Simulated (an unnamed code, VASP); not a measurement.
# NiSe (Sederholmite) in two plane-wave programs

One calculation is typed for both programs; each brings its own data sets and cutoff. How far apart do they land? The cell is taken from a series of VASP runs on this material, whose earlier steps may have relaxed, scaled or displaced it; both programs get it as it stands.

Method: plane waves, with VASP 6.6.1 beside it; relaxation of cell and atoms at LDA, in the unnamed code.

## Step 1: Starting point

Symmetry: P6_3/mmc, No. 194, hexagonal system. The conventional cell has a = 3.621 Å, b = 3.621 Å, c = 5.048 Å, α = 90.00°, β = 90.00°, γ = 120.00°. Se has 6 Ni at 2.44 Å nearest. Ni has 6 Se at 2.44 Å and 2 Ni at 2.52 Å nearest. Farther neighbours and most contacts between anions are not listed.

Structure file:

```cif
data_structure
_symmetry_space_group_name_H-M 'P6_3/mmc'
_symmetry_Int_Tables_number 194
_cell_length_a 3.6213
_cell_length_b 3.6213
_cell_length_c 5.0482
_cell_angle_alpha 90.000
_cell_angle_beta 90.000
_cell_angle_gamma 120.000
_cell_volume 57.33
loop_
_atom_site_label
_atom_site_type_symbol
_atom_site_symmetry_multiplicity
_atom_site_Wyckoff_symbol
_atom_site_fract_x
_atom_site_fract_y
_atom_site_fract_z
_atom_site_occupancy
Se1 Se 2 c 0.66667 0.33333 0.75000 1
Ni1 Ni 2 a 0.00000 0.00000 0.50000 1
```

## Step 2: unnamed code: relaxation of cell and atoms, LDA

The unnamed code runs on its default PAW (the set named soft_2) files.

The relaxed volume is the usual yardstick between codes: its relative difference is about their pressure difference at one cell divided by the bulk modulus.

Contents of input.yaml:

```yaml
crystal:
  lattice:
    - [3.6212932797, 0.0, 0.0]
    - [-1.8106466399, 3.1361319748, 0.0]
    - [0.0, 0.0, 5.0482239304]
  atoms:
    - { symbol: Se, position: [0.6666666667, 0.3333333333, 0.75] }
    - { symbol: Se, position: [0.3333333333, 0.6666666667, 0.25] }
    - { symbol: Ni, position: [0.0, 0.0, 0.5], spin: 1.0 }
    - { symbol: Ni, position: [0.0, 0.0, 0.0], spin: -1.0 }
hamiltonian:
  xc: lda
  pseudopotentials: { kind: paw }
magnetization:
  spin_polarized: true
kpoints:
  mp_grid: { grid: [12, 12, 6] }
scf:
  occupations: { method: gaussian, width: 0.05 }
relax:
  f_tol: 0.01
  max_steps: 60
  cell: { stress_tol: 0.05 }
output:
  forces: true
  stress: true
```

Command:

```console
dft run input.yaml --threads 4 --pin off --max-ram 9216MiB --backend cpu --events-out ev --progress --plain --runs-dir out
```

Numbers of over 12 decimals in the logs are rounded to 6 here.

The program printed:

```text
Engine: dft, aarch64-unknown-linux-gnu
Pseudopotentials: kind: paw
Pseudopotential: Se, paw, valence charge 16, recommended cutoff 420 eV (normal), Se.paw
Pseudopotential: Ni, paw, valence charge 18, recommended cutoff 420 eV (normal), Ni.paw
Functional definition: SPW92
  exchange = slater_x
  correlation = pw_c
Crystal: 4 atoms, lattice volume = 57.332 Å³
Basis set: ecut = 420 eV, 1121 PW (Γ)
Bands: 42, of which v1, the nominal top of the filled ones, is band 34 counted from 1 (33 counted from 0)
Symmetry: 12 space group operations
Space group: P-3m1 (ITA 164), of the structure as read, at distance tolerance 3.9e-5 Å
Magnetic group: BNS 194.269 (UNI 1499), of the structure as read, at distance tolerance 3.9e-5 Å
k-points: 100 of 864
Non-local potential: Se, projectors of the file, l = 0: 2, l = 1: 2, l = 2: 3, l = 3: 1
Non-local potential: Ni, projectors of the file, l = 0: 3, l = 1: 2, l = 2: 3, l = 3: 1
PAW form: soft (Blöchl's): semilocal exchange-correlation on the pseudo side does not see the compensation charge
PAW frozen core: Se, regenerated for the run's functional, and the local potential with it (the file was generated under x = pbe(κ = 0.804, μ = 0.219515), c = pbe(β = 0.066725))
PAW frozen core: Ni, regenerated for the run's functional, and the local potential with it (the file was generated under x = pbe(κ = 0.804, μ = 0.219515), c = pbe(β = 0.066725))
PAW one-centre angular grid: Se, 590 points (default); XC on 64 Gauss nodes
PAW one-centre angular grid: Ni, 590 points (default); XC on 64 Gauss nodes
Initial density: superposition of atomic densities (chi_scale 0.1, normalization cell)
Starting moments: Σ|m| = 2 μB on 2 of 4 sites
Starting magnetic order: altermagnet, g-wave, bulk spin-momentum locking; spin-degenerate planes through Γ normal to [0 0 1], [1 -1 0], [1 2 0], [2 1 0] of the run's lattice
Initial wavefunctions: pseudopotential atomic-orbital guess
Functional: x = slater, c = lda
iter 1 solved again at ethr=7.75e-4 eV; its pass at ethr=3.10e-3 eV (dr2=5.27e-1 eV) is discarded
SCF iter   1: F=—  HF=-22310.128165 eV  |F-HF|=—  |Δ(HF+E_count)|=         —  Δρ=2.66e-2 (↑2.66e-2 ↓2.66e-2)  dr2=5.32e-1  dr2_m=1.52e-1  M=-0.000 μB ∫|m|=1.682 μB  β_m=0.30  ethr=7.75e-4  ⟨swp⟩=1.2  Hψ=38974  notcnv=0
Mixer restart at iter 1: flushing history
preconditioner: auto → Kerker (q_TF=auto, 2.807 Å⁻¹)  [metal: Δε(μ)=0.003 eV  Ē_g=9.511 eV  σ=0.050 eV  W_gap=0.04  n_scr=22 (ndim 8)  ℏωp=27.7 eV  f_vac=0.000  D(μ)=3.28/eV (n_scr^D=34)]
spin=Collinear: Kerker preconditioning applied to the charge; magnetization (m = ρ↑ − ρ↓) channel mixes plain (no charge-response kernel on spin).
SCF iter   2: F=—  HF=-22311.486447 eV  |F-HF|=—  |Δ(HF+E_count)|=    1.36e0  Δρ=2.77e-2 (↑2.77e-2 ↓2.77e-2)  dr2=9.35e-1  dr2_m=1.77e-1  M=0.000 μB ∫|m|=1.488 μB  β_m=0.65  ethr=7.75e-4  ⟨swp⟩=2.0  Hψ=9964  notcnv=0
SCF iter   3: F=—  HF=-22313.588936 eV  |F-HF|=—  |Δ(HF+E_count)|=    2.10e0  Δρ=2.79e-2 (↑2.79e-2 ↓2.79e-2)  dr2=9.52e-1  dr2_m=2.54e-1  M=-0.000 μB ∫|m|=1.199 μB  β_m=0.37  ethr=7.75e-4  ⟨swp⟩=3.0  Hψ=13692  notcnv=0
SCF iter   4: F=—  HF=-22313.971998 eV  |F-HF|=—  |Δ(HF+E_count)|=   3.83e-1  Δρ=2.16e-2 (↑2.15e-2 ↓2.16e-2)  dr2=5.30e-1  dr2_m=1.41e-1  M=-0.000 μB ∫|m|=0.975 μB  β_m=0.23  ethr=7.75e-4  ⟨swp⟩=2.0  Hψ=11022  notcnv=0  defer=568
SCF iter   5: F=—  HF=-22314.278500 eV  |F-HF|=—  |Δ(HF+E_count)|=   3.07e-1  Δρ=1.43e-2 (↑1.43e-2 ↓1.42e-2)  dr2=1.02e-1  dr2_m=5.47e-2  M=-0.000 μB ∫|m|=0.798 μB  β_m=0.82  ethr=7.75e-4  ⟨swp⟩=2.9  Hψ=11784  notcnv=0  defer=568
SCF iter   6: F=—  HF=-22314.523442 eV  |F-HF|=—  |Δ(HF+E_count)|=         —  Δρ=1.60e-2 (↑1.59e-2 ↓1.60e-2)  dr2=3.02e-1  dr2_m=3.84e-2  M=-0.000 μB ∫|m|=0.101 μB  β_m=0.82  ethr=1.50e-4  ⟨swp⟩=3.0  Hψ=15050  notcnv=0  defer=574
Mixer restart at iter 6: flushing history
SCF iter   7: F=—  HF=-22314.629426 eV  |F-HF|=—  |Δ(HF+E_count)|=   1.06e-1  Δρ=2.04e-2 (↑2.04e-2 ↓2.03e-2)  dr2=4.80e-1  dr2_m=8.59e-3  M=0.000 μB ∫|m|=0.044 μB  β_m=0.54  ethr=1.50e-4  ⟨swp⟩=3.0  Hψ=17347  notcnv=0  defer=574
SCF iter   8: F=—  HF=-22314.487076 eV  |F-HF|=—  |Δ(HF+E_count)|=   1.42e-1  Δρ=3.79e-3 (↑3.68e-3 ↓3.79e-3)  dr2=2.31e-3  dr2_m=6.89e-3  M=-0.000 μB ∫|m|=0.043 μB  β_m=0.73  ethr=1.50e-4  ⟨swp⟩=3.0  Hψ=18561  notcnv=0  defer=586
SCF iter   9: F=—  HF=-22314.487204 eV  |F-HF|=—  |Δ(HF+E_count)|=   1.29e-4  Δρ=2.49e-3 (↑2.49e-3 ↓2.29e-3)  dr2=7.19e-3  dr2_m=2.38e-4  M=0.000 μB ∫|m|=0.012 μB  β_m=0.86  ethr=3.40e-6  ⟨swp⟩=2.0  Hψ=12463  notcnv=0  defer=586
SCF iter  10: F=—  HF=-22314.487032 eV  |F-HF|=—  |Δ(HF+E_count)|=   1.72e-4  Δρ=1.89e-3 (↑1.31e-3 ↓1.89e-3)  dr2=3.76e-3  dr2_m=4.82e-5  M=-0.000 μB ∫|m|=0.005 μB  β_m=0.60  ethr=3.40e-6  ⟨swp⟩=2.0  Hψ=15889  notcnv=0  defer=586
SCF iter  11: F=—  HF=-22314.486436 eV  |F-HF|=—  |Δ(HF+E_count)|=   5.96e-4  Δρ=3.11e-4 (↑3.11e-4 ↓2.45e-4)  dr2=2.26e-5  dr2_m=2.75e-5  M=0.000 μB ∫|m|=0.003 μB  β_m=0.75  ethr=3.40e-6  ⟨swp⟩=2.0  Hψ=14006  notcnv=0  defer=586
SCF iter  12: F=—  HF=-22314.486502 eV  |F-HF|=—  |Δ(HF+E_count)|=   6.51e-5  Δρ=7.38e-5 (↑7.38e-5 ↓4.44e-5)  dr2=6.06e-6  dr2_m=1.74e-7  M=0.000 μB ∫|m|=0.000 μB  β_m=0.74  ethr=3.33e-8  ⟨swp⟩=2.0  Hψ=15055  notcnv=0  defer=586
SCF iter  13: F=—  HF=-22314.486503 eV  |F-HF|=—  |Δ(HF+E_count)|=   1.19e-6  Δρ=2.47e-5 (↑2.47e-5 ↓1.29e-5)  dr2=9.06e-7  dr2_m=2.67e-8  M=0.000 μB ∫|m|=0.000 μB  β_m=0.73  ethr=8.91e-9  ⟨swp⟩=2.0  Hψ=10350  notcnv=0  defer=586
SCF iter  14: F=—  HF=-22314.486503 eV  |F-HF|=—  |Δ(HF+E_count)|=   1.26e-7  Δρ=7.88e-6 (↑6.27e-6 ↓7.88e-6)  dr2=8.47e-8  dr2_m=8.42e-10  M=0.000 μB ∫|m|=0.000 μB  β_m=0.83  ethr=1.33e-9  ⟨swp⟩=2.1  Hψ=12897  notcnv=0  defer=586
SCF iter  15: F=—  HF=-22314.486503 eV  |F-HF|=—  |Δ(HF+E_count)|=   3.51e-8  Δρ=1.11e-5 (↑1.11e-5 ↓1.10e-5)  dr2=2.14e-7  dr2_m=2.23e-12  M=0.000 μB ∫|m|=0.000 μB  β_m=0.83  ethr=1.25e-10  ⟨swp⟩=2.1  Hψ=11168  notcnv=0  defer=586
SCF iter  16: F=—  HF=-22314.486503 eV  |F-HF|=—  |Δ(HF+E_count)|=   6.63e-9  Δρ=3.20e-6 (↑3.03e-6 ↓3.20e-6)  dr2=1.71e-8  dr2_m=2.43e-11  M=0.000 μB ∫|m|=0.000 μB  β_m=0.74  ethr=1.25e-10  ⟨swp⟩=2.0  Hψ=10628  notcnv=0  defer=586
SCF iter  17: F=-22314.486503 eV  HF=-22314.486503 eV  |F-HF|=6.02e-8  |Δ(HF+E_count)|=  1.46e-10  Δρ=6.00e-6 (↑5.94e-6 ↓6.00e-6)  dr2=6.65e-8  dr2_m=6.06e-13  M=-0.000 μB ∫|m|=0.000 μB  ethr=2.51e-11  ⟨swp⟩=2.0  Hψ=26511  notcnv=0
WARN: the starting moments were not kept: the SCF closed with an absolute magnetisation of 1.6e-6 μB, where they sum to 2 μB in size (2 sites). That is at most 0.1 of that sum. Measured as dr2_m measures the in/out step, that magnetisation stands 3.2e-12 eV from none, at or under the dr2_threshold of 1.0e-7 eV: it is no larger than a step whose dr2_m would equal this threshold. The system may hold no moment; this SCF [...]
SCF 1 converged in 17 iterations: F = -22314.486503 eV  dr2 = 6.65e-8
  greatest PAW one-centre occupation: 1.002 electrons in one spin orbital (limit 2), on the Ni atom at site 3 (counted from 0), in its partial waves of l = 1
relax step   1: F+E_penalty+E_count = -22314.48650264 eV  Δ(F+E_penalty+E_count) = +0.000e0 eV  max|allowed force component| = 4.604e-5 eV/Å  Δτ_max = 0.0000 Å  P = -0.363 GPa  Ω = 57.332 Å³  (17 SCF iters, dr2 threshold 1.00e-7 eV, accepted)
[...]
relax step   2: F+E_penalty+E_count = -22314.48669059 eV  Δ(F+E_penalty+E_count) = -1.879e-4 eV  max|allowed force component| = 6.344e-5 eV/Å  Δτ_max = 0.0000 Å  P = -0.101 GPa  Ω = 57.231 Å³  energy of the carried Pulay correction = +3.790e-5 eV  (8 SCF iters, dr2 threshold 4.00e-7 eV, accepted)
[...]
relax step   3: F+E_penalty+E_count = -22314.48672153 eV  Δ(F+E_penalty+E_count) = -3.094e-5 eV  max|allowed force component| = 3.415e-5 eV/Å  Δτ_max = 0.0000 Å  P = +0.001 GPa  Ω = 57.191 Å³  energy of the carried Pulay correction = +5.313e-5 eV  (8 SCF iters, dr2 threshold 4.77e-8 eV, accepted)
[...]
relax step   4: F+E_penalty+E_count = -22314.48667207 eV  Δ(F+E_penalty+E_count) = +4.946e-5 eV  max|allowed force component| = 4.428e-5 eV/Å  Δτ_max = 0.0000 Å  P = +0.001 GPa  Ω = 57.191 Å³  stress off target by 8.18e-3 GPa  SCF on the basis re-selected at this cell (its energy is not comparable with the rows above)  (9 SCF iters)
basis re-selected at this cell: Δ(F+E_penalty+E_count) = +4.946e-5 eV, ΔP = -0.000 GPa vs the last step (what re-selecting the basis moved, of the pressure what is left beyond the Pulay correction that the steps carried, after the strain that the cell walked since its last selection, with what the two solves' SCF thresholds leave and, on support functions, any second-order correction that the steps lacked; it is no m [...]
SCF converged after 9 iterations
Magnetization: 0.0000 μB (34.0000 up, 34.0000 down)
Absolute magnetization: 0.0000 μB (∫|ρ↑−ρ↓|, with the PAW one-centre terms)
Spin contamination: 0.0000 ħ² per cell (⟨S²⟩ above its minimum at these occupations)
Per-site moments (μB) at R_I (Å): [(3.790682236754583e-10, 1.006599), (3.790683084108141e-10, 1.006599), (3.8479897299195545e-9, 1.006599), (-5.259462769808799e-10, 1.006601)]
Free energy (F): -22314.486672 eV
Harris-Foulkes:  -22314.486672 eV  (|F-HF|=7.28e-12)
Internal energy: -22314.481278 eV  (E = F + TS)
E sigma→0 (E₀):  -22314.483975 eV
Entropy (-TS):   -0.005394 eV (-1.349 meV/atom)
Fermi energy:    15.384253 eV
--- Per-component energies (eV) ---
  E_band       = -1244.379469
  E_kinetic    = 812.784388
  E_local      = -11767.842033  (includes V_loc(G=0)·N_el)
  E_nonlocal   = 115.218491
  E_hartree    = 5330.747705
  E_xc         = -378.471619
  E_vxc        = -418.801253  (∫ρ·V_xc dr)
  E_paw        = -6792.898903  (= ΣΔE_a)
  E_vpaw       = -647.234463  (= ΣTr[D̂ρ^β])
  E_aug_tail   = -0.000287  (compensation charges beyond the density's cutoff)
  E_ewald      = -9639.321986
  E_core_change = 5.302965  (= ΣΔE_core)
  E_smearing   = -0.005394  (= −TS)
  E_closure    = -0.000000  (closes the sum)
  Σ components = -22314.486672   (vs F -22314.486672, Δ=0.00e0)
--- Forces (eV/Å), atoms counted from 1 ---
  atom   1  Se    -0.00000000    -0.00000000     0.00004428
  atom   2  Se     0.00000000     0.00000000    -0.00004428
  atom   3  Ni     0.00000000    -0.00000000     0.00000000
  atom   4  Ni    -0.00000000     0.00000000     0.00000000
  max |Σ_I F_I| component: 4.63e-18 eV/Å
--- Stress (GPa, compression-positive) ---
        0.005557       0.000000      -0.000000
        0.000000       0.005557      -0.000000
       -0.000000      -0.000000      -0.008184
  P = ⅓ Tr σ = 0.0010 GPa (0.010 kbar)
--- Relaxed structure (3 steps of the walk, 3 accepted, 1 SCFs on fresh bases) ---
  F+E_penalty+E_count = -22314.48667207 eV   max|allowed force component| = 4.428e-5 eV/Å   (the final SCF, on the basis selected at the relaxed cell)
  cell:  # Å, volume = 57.1914 Å³
    - [3.619078, 2.8849758134190168e-11, 0]
    - [-1.809539, 3.134214, 0]
    - [0, 0, 5.042013]
  atoms:
    - { symbol: Se, position: [0.666667, 0.333333, 0.749999] }
    - { symbol: Se, position: [0.333333, 0.666667, 0.250001] }
    - { symbol: Ni, position: [0, 0, 0.5] }
    - { symbol: Ni, position: [0, 0, 0] }
```

It took 33 s on 4 threads of Arm Neoverse V1, shared host; peak memory 0.64 GiB.

[end of part 1 of 2]

[Lines on the potential files, build, host, timing and source positions are cut from VASP's logs without a mark.]

[Logs are printed without paths, hosts, clocks, repeated set-up lines and the standing remarks that a program may print on its own settings, such as how far it seeks lower states.]

[Hosts, paths, dates, database ids (printed as entryN), source tags and the programs' standing remarks are cut or masked in the printed files.]
